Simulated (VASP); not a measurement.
# AlInSb2 (P1) in VASP: single point with LDA

Aim: the single point of AlInSb2 with LDA.

All numbers are computed with VASP 6.6.1; they aren't measurements. Logs are shortened: lines on timing, memory, paths and dates and some standing lists are left out, and cuts for length are marked.

### Step 1. The cell of the first run

The typed cell holds 4 atoms: a = 4.449 Å, b = 4.463 Å, c = 6.420 Å, α = 89.15°, β = 91.15°, γ = 87.28°.

### Step 2. Single point, LDA (atoms moved at random and the cell strained at random)

INCAR reads:

```
SYSTEM = AlInSb2
ALGO = Normal ; EDIFF = 1E-6
ENCUT = 500 ; GGA = CA
GGA_COMPAT = .FALSE. ; ISIF = 2
ISMEAR = 0 ; LASPH = .TRUE.
LCHARG = .TRUE. ; LELF = .TRUE.
LREAL = .FALSE. ; LVHAR = .TRUE.
LWAVE = .FALSE. ; NBANDS = 21
NELM = 120 ; PREC = Accurate
SIGMA = 0.03
```

KPOINTS reads:

```
k-points
0
G
  4 4 2
  0 0 0
```

POSCAR reads:

```
AlInSb2
1.0
    4.4477880664      0.1057991635     -0.0456048078
    0.1057991635      4.4614900163      0.0341465251
   -0.0642534877      0.0481096936      6.4199386737
Al In Sb
1 1 2
Direct
   -0.0000348973     -0.0043127032     -0.0052050345
    0.4909809638      0.4963357617      0.5004527364
    0.0002134325      0.5029236559      0.2383544014
    0.5088405010      0.0050532855      0.7663978967
```

Potentials or basis: VASP PAW LDA potentials, release 64 (Al, In_d, Sb).

Started as:

```
cat potpaw_LDA.64/Al/POTCAR potpaw_LDA.64/In_d/POTCAR potpaw_LDA.64/Sb/POTCAR > POTCAR
mpirun -np 1 vasp_std > vasp.out
```

OUTCAR:

```text
SYSTEM = AlInSb2
   EDIFF = 1E-6
   ENCUT = 500
   GGA = CA
   ISIF = 2
   ISMEAR = 0
   LASPH = .TRUE.
   LREAL = .FALSE.
   NELM = 120
   PREC = Accurate

 ion  position               nearest neighbor table
   1  1.000  0.996  0.995-   4 2.61   3 2.68   4 2.72   3 2.77
   2  0.491  0.496  0.500-   3 2.73   4 2.76   3 2.85   4 2.86
   3  0.000  0.503  0.238-   1 2.68   2 2.73   1 2.77   2 2.85
   4  0.509  0.005  0.766-   1 2.61   1 2.72   2 2.76   2 2.86

  LATTYP: Found a triclinic cell.
 ALAT       =    10.9170884344
 B/A-ratio  =     0.8960893315
 C/A-ratio  =     1.5068984660
 COS(alpha) =     0.0013063327
 COS(beta)  =     0.6963079579
 COS(gamma) =     0.7149854242

  Lattice vectors:

 A1 = (   0.2758518147,   8.8748703390,  -6.3516456235)
 A2 = (  -4.2361897394,   8.8171808691,   0.1138978580)
 A3 = (   9.1298822717,   4.5768689561, -12.8969404379)

Analysis of symmetry for initial positions (statically):
=====================================================================
 Subroutine PRICEL returns:
 Original cell was already a primitive cell.

 Routine SETGRP: Setting up the symmetry group for a
 triclinic supercell.

 Subroutine GETGRP returns: Found  1 space group operations
 (whereof  1 operations were pure point group operations)
 out of a pool of  2 trial point group operations.

The static configuration has the point symmetry C_1 .

Analysis of symmetry for dynamics (positions and initial velocities):
=====================================================================
 Subroutine PRICEL returns:
 Original cell was already a primitive cell.

 Routine SETGRP: Setting up the symmetry group for a
 triclinic supercell.

 Subroutine GETGRP returns: Found  1 space group operations
 (whereof  1 operations were pure point group operations)
 out of a pool of  2 trial point group operations.

The dynamic configuration has the point symmetry C_1 .

 Subroutine INISYM returns: Found  1 space group operations
 (whereof  1 operations are pure point group operations),
 and found     1 'primitive' translations

----------------------------------------------------------------------------------------

                                     Primitive cell

  volume of cell :     127.3030

  direct lattice vectors                    reciprocal lattice vectors
     4.447788066  0.105799164 -0.045604808     0.224981680 -0.005352726  0.002291825
     0.105799164  4.461490016  0.034146525    -0.005352726  0.224280572 -0.001734285
    -0.064253488  0.048109694  6.419938674     0.001626655 -0.001230933  0.155790232

  length of vectors
     4.449279936  4.462874927  6.420440454     0.225057016  0.224351141  0.155803587

  position of ions in fractional coordinates (direct lattice)
     0.999965103  0.995687297  0.994794965
     0.490980964  0.496335762  0.500452736
     0.000213432  0.502923656  0.238354401
     0.508840501  0.005053285  0.766397897

  ion indices of the primitive-cell ions
   primitive index   ion index
                 1           1
                 2           2
                 3           3
                 4           4

----------------------------------------------------------------------------------------

 KPOINTS: k-points

Automatic generation of k-mesh.
 Grid dimensions read from file:
 generate k-points for:    4    4    2

 Generating k-lattice:

  Cartesian coordinates                     Fractional coordinates (reciprocal lattice)
     0.056245420 -0.001338181  0.000572956     0.250000000 -0.000000000  0.000000000
    -0.001338181  0.056070143 -0.000433571     0.000000000  0.250000000  0.000000000
     0.000813327 -0.000615466  0.077895116     0.000000000  0.000000000  0.500000000

  Length of vectors
     0.056264254  0.056087785  0.077901793

  Shift w.r.t. Gamma in fractional coordinates (k-lattice)
     0.000000000  0.000000000  0.000000000

 Subroutine IBZKPT returns following result:
 ===========================================

 Found     20 irreducible k-points:

 Following reciprocal coordinates:
            Coordinates               Weight
  0.000000  0.000000  0.000000      1.000000
  0.250000 -0.000000  0.000000      2.000000
  0.500000 -0.000000  0.000000      1.000000
  0.000000  0.250000  0.000000      2.000000
  0.250000  0.250000 -0.000000      2.000000
  0.500000  0.250000 -0.000000      2.000000
[... 12 lines left out ...]
  0.250000  0.500000  0.500000      2.000000
  0.500000  0.500000  0.500000      1.000000
   k-points           NKPTS =     20   k-points in BZ     NKDIM =     20   number of bands    NBANDS=     21
   number of dos      NEDOS =    301   number of ions     NIONS =      4
   total plane-waves  NPLWV =  55296
   dimension x,y,z NGX =    32 NGY =   36 NGZ =   48
   dimension x,y,z NGXF=    64 NGYF=   72 NGZF=   96
   ions per type =               1   1   2
   NGX,Y,Z   is equivalent  to a cutoff of  11.96, 13.41, 12.43 a.u.
   NGXF,Y,Z  is equivalent  to a cutoff of  23.91, 26.82, 24.86 a.u.
 SYSTEM =  AlInSb2
   PREC   = accura    normal or accurate (medium, high low for compatibility)
   ISTART =      0    job   : 0-new  1-cont  2-samecut
   ICHARG =      2    charge: 1-file 2-atom 10-const
   ISPIN  =      1    spin polarized calculation?
   LNONCOLLINEAR =      F non collinear calculations
   LSORBIT =      F    spin-orbit coupling
   LASPH  =      T    aspherical Exc in radial PAW
   ENCUT  =  500.0 eV  36.75 Ry    6.06 a.u.   8.11  8.14 11.71*2*pi/ulx,y,z
   NELM   =    120;   NELMIN=  2; NELMDL= -5     # of ELM steps
   EDIFF  = 0.1E-05   stopping-criterion for ELM
   LREAL  =      F    real-space projection
   EDIFFG = 0.1E-04   stopping-criterion for IOM
   NSW    =      0    number of steps for IOM
   IBRION =     -1    ionic relax: 0-MD 1-quasi-New 2-CG
   NFREE  =      0    steps in history (QN), initial steepest desc. (CG)
   ISIF   =      2    stress and relaxation
   ISYM   =      2    0-nonsym 1-usesym 2-fastsym
   POTIM  = 0.5000    time-step for ionic-motion
   TEBEG  =    0.0;   TEEND  =   0.0 temperature during run
   PSTRESS=    0.0 pullay stress
   NELECT =      26.0000    total number of electrons
   NUPDOWN=      -1.0000    fix difference up-down
   EMIN   =  10.00;   EMAX   =-10.00  energy-range for DOS
   EFERMI =   0.00;   METHOD = LEGACY
   ISMEAR =     0;   SIGMA  =   0.03  broadening in eV -4-tet -1-fermi 0-gaus
   EFERMI_NEDOS =   21; number of points for ismear=-14 and -15
   IALGO  =     38    algorithm
   IMIX   =      4    mixing-type and parameters
     AMIX     =   0.40;   BMIX     =  1.00
     AMIX_MAG =   1.60;   BMIX_MAG =  1.00
  volume/ion in A,a.u.               =      31.83       214.77
  Fermi-wavevector in a.u.,A,eV,Ry     =   0.964095  1.821875 12.646324  0.929479
  Thomas-Fermi vector in A             =   2.093697
   LORBIT       =      0    0 simple, 1 ext, 2 COOP (PROOUT), +10 PAW based schemes
   GGA     = CA    functional components
   LHFCALC =     F    Hartree Fock is set to
   AEXX    =    0.0000 exact exchange contribution
   IVDW    =     0    specifies the selected vdW correction
   LEPSILON=     F    determine dielectric tensor
   LRPA    =     F    only Hartree local field effects (RPA)
 non-spin polarized calculation
 Gauss-broadening in eV      SIGMA  =   0.03
  energy-cutoff  :      500.00
  volume of cell :      127.30
 maximum number of plane-waves:      3245
   NGX = 17   NGY = 17   NGZ = 23

 number of electron      26.0000004 magnetization

 Free energy of the ion-electron system (eV)
  ---------------------------------------------------
  ext. energy  EPLUGINS =         0.00000000
  ---------------------------------------------------
  free energy    TOTEN  =       -17.25124858 eV

  energy without entropy =      -17.25124857  energy(sigma->0) =      -17.25124858

 E-fermi :   4.9569     XC(G=0):  -8.8964

 val. band max:        4.8532497914   @ k =   0.0000   0.0000   0.0000
 cond. band min:       5.0604685022   @ k =   0.0000   0.0000   0.0000
 fundamental gap:      0.2072187108
 Fermi energy:         4.9568603436

 k-point     1 :       0.0000    0.0000    0.0000
  band No.  band energies     occupation
      1      -9.8331      2.00000
      2      -9.7674      2.00000
      3      -9.7550      2.00000
      4      -9.7081      2.00000
      5      -9.6923      2.00000
      6      -6.0269      2.00000
[... 13 lines left out ...]
     20      10.5364      0.00000
     21      12.1565      0.00000

 k-point     2 :       0.2500   -0.0000    0.0000
  band No.  band energies     occupation
      1      -9.8254      2.00000
      2      -9.7797      2.00000
      3      -9.7543      2.00000
      4      -9.7058      2.00000
      5      -9.6952      2.00000
      6      -5.6545      2.00000
[... 13 lines left out ...]
     20      10.6502      0.00000
     21      10.9802      0.00000

 k-point     3 :       0.5000   -0.0000    0.0000
  band No.  band energies     occupation
      1      -9.8263      2.00000
      2      -9.7852      2.00000
      3      -9.7527      2.00000
      4      -9.7064      2.00000
      5      -9.6941      2.00000
      6      -4.8442      2.00000
[... 13 lines left out ...]
     20       9.5970      0.00000
     21       9.7866      0.00000

 k-point     4 :       0.0000    0.2500    0.0000
  band No.  band energies     occupation
      1      -9.8236      2.00000
      2      -9.7791      2.00000
      3      -9.7579      2.00000
      4      -9.7055      2.00000
      5      -9.6950      2.00000
      6      -5.6612      2.00000
[... 13 lines left out ...]
     20      10.7658      0.00000
     21      11.0259      0.00000

 k-point     5 :       0.2500    0.2500   -0.0000
  band No.  band energies     occupation
      1      -9.8187      2.00000
      2      -9.7909      2.00000
      3      -9.7506      2.00000
      4      -9.7074      2.00000
      5      -9.6962      2.00000
      6      -5.3286      2.00000
[... 13 lines left out ...]
     20       9.7756      0.00000
     21      10.4029      0.00000

 k-point     6 :       0.5000    0.2500   -0.0000
  band No.  band energies     occupation
      1      -9.8232      2.00000
      2      -9.7959      2.00000
      3      -9.7424      2.00000
      4      -9.7109      2.00000
      5      -9.6940      2.00000
      6      -4.5520      2.00000
[... 13 lines left out ...]
     20      11.2995      0.00000
     21      11.7073      0.00000

 k-point     7 :      -0.2500    0.2500    0.0000
  band No.  band energies     occupation
      1      -9.8191      2.00000
      2      -9.7894      2.00000
      3      -9.7524      2.00000
      4      -9.7068      2.00000
      5      -9.6964      2.00000
      6      -5.2709      2.00000
[... 13 lines left out ...]
     20      10.0417      0.00000
     21      10.1914      0.00000
[... 195 lines left out ...]
      1      -9.8246      2.00000
      2      -9.7966      2.00000
      3      -9.7426      2.00000
      4      -9.7107      2.00000
      5      -9.6933      2.00000
      6      -4.5050      2.00000
[... 13 lines left out ...]
     20      10.6329      0.00000
     21      10.9378      0.00000

 k-point    17 :      -0.2500    0.2500    0.5000
  band No.  band energies     occupation
      1      -9.8204      2.00000
      2      -9.7901      2.00000
      3      -9.7527      2.00000
      4      -9.7064      2.00000
      5      -9.6959      2.00000
      6      -4.8416      2.00000
[... 13 lines left out ...]
     20       9.5759      0.00000
     21       9.8282      0.00000

 k-point    18 :      -0.0000    0.5000    0.5000
  band No.  band energies     occupation
      1      -9.8210      2.00000
      2      -9.7905      2.00000
      3      -9.7571      2.00000
      4      -9.7057      2.00000
      5      -9.6931      2.00000
      6      -4.7660      2.00000
[... 13 lines left out ...]
     20      10.6205      0.00000
     21      11.0140      0.00000

 k-point    19 :       0.2500    0.5000    0.5000
  band No.  band energies     occupation
      1      -9.8176      2.00000
      2      -9.8030      2.00000
      3      -9.7442      2.00000
      4      -9.7105      2.00000
      5      -9.6931      2.00000
      6      -4.4766      2.00000
[... 13 lines left out ...]
     20      10.6224      0.00000
     21      10.8967      0.00000

 k-point    20 :       0.5000    0.5000    0.5000
  band No.  band energies     occupation
      1      -9.8214      2.00000
      2      -9.8118      2.00000
      3      -9.7286      2.00000
      4      -9.7158      2.00000
      5      -9.6917      2.00000
      6      -4.1031      2.00000
[... 13 lines left out ...]
     20       9.3145      0.00000
     21       9.5122      0.00000

------------------------ aborting loop because EDIFF is reached ----------------------------------------

  FORCE on cell =-STRESS in cart. coord.  units (eV):
  Direction    XX          YY          ZZ          XY          YZ          ZX
  --------------------------------------------------------------------------------------
  -------------------------------------------------------------------------------------
  Total        0.0468445     -1.0913501     -1.5644748     -0.6728560     -1.0240661      1.4389986
  in kB        0.5895631    -13.7352299    -19.6897593     -8.4682564    -12.8884250     18.1105737
  external PRESSURE =     -10.9451420 kB  Pullay stress =       0.0000000 kB

 VOLUME and BASIS-vectors are now :
 -----------------------------------------------------------------------------
  energy-cutoff  :      500.00
  volume of cell :      127.30
      direct lattice vectors                 reciprocal lattice vectors
     4.447788066  0.105799164 -0.045604808     0.224981680 -0.005352726  0.002291825
     0.105799164  4.461490016  0.034146525    -0.005352726  0.224280572 -0.001734285
    -0.064253488  0.048109694  6.419938674     0.001626655 -0.001230933  0.155790232

 POSITION                                       TOTAL-FORCE (eV/Angst)
 -----------------------------------------------------------------------------------
      4.48906      4.59590      6.37492         0.467421      0.287931      0.428796
      2.20414      2.29042      3.20743         0.459272      0.377790      0.075930
      0.03884      2.25528      1.54738        -0.442226     -0.267300     -0.360698
      2.21451      0.11325      4.89719        -0.484467     -0.398421     -0.144029
 -----------------------------------------------------------------------------------
    total drift:                                0.001373      0.002040     -0.000014

  FREE ENERGIE OF THE ION-ELECTRON SYSTEM (eV)
  ---------------------------------------------------
  free  energy   TOTEN  =       -17.2512485787 eV

  energy  without entropy=      -17.2512485717  energy(sigma->0) =      -17.25124858
```

Run time: 40 s. Hardware: 1 thread of Intel Xeon 8481C, shared host; peak memory 0.22 GiB.

Results:

```yaml
Free_energy: -17.2512 eV
Pressure: -1.1 GPa
Largest_force: 0.697 eV/Å
Band_gap_on_the_k_mesh: 0.21 eV
```

Forces in eV/Å, atoms in the order of the input:
```
Al   0.467  0.288  0.429
In   0.459  0.378  0.076
Sb  -0.442 -0.267 -0.361
Sb  -0.484 -0.398 -0.144
```

Levels at points of the mesh, in eV from the valence-band top:
| k point | band 11 | band 12 | band 13 | band 14 | band 15 | band 16 |
| --- | --- | --- | --- | --- | --- | --- |
| (0.00, 0.00, 0.00) | -0.39 | -0.26 | 0.00 | 0.21 | 1.14 | 1.25 |
| (0.50, 0.00, 0.00) | -2.93 | -1.24 | -0.94 | 1.90 | 2.29 | 3.93 |
| (0.00, 0.50, 0.00) | -2.92 | -1.46 | -0.91 | 1.73 | 2.30 | 4.05 |
| (0.50, 0.50, 0.00) | -2.52 | -2.32 | -2.22 | 0.62 | 0.87 | 1.13 |
| (0.00, 0.00, 0.50) | -1.66 | -1.35 | -1.28 | 1.28 | 1.55 | 2.42 |
| (0.50, 0.00, 0.50) | -1.26 | -1.06 | -0.79 | 0.43 | 0.73 | 3.20 |
| (0.00, 0.50, 0.50) | -1.19 | -1.08 | -0.75 | 0.38 | 0.69 | 3.01 |
| (0.50, 0.50, 0.50) | -3.03 | -2.88 | -2.87 | 3.36 | 3.49 | 3.54 |

Caveat: the k points lie up to 0.49 Å⁻¹ apart; the cell differs from its parent crystal (atoms moved at random and the cell strained at random); semilocal functionals underestimate gaps, and a narrow one can read as zero; spin-orbit coupling is left out, which moves the levels of the heavy elements. A k mesh can miss the band edges.
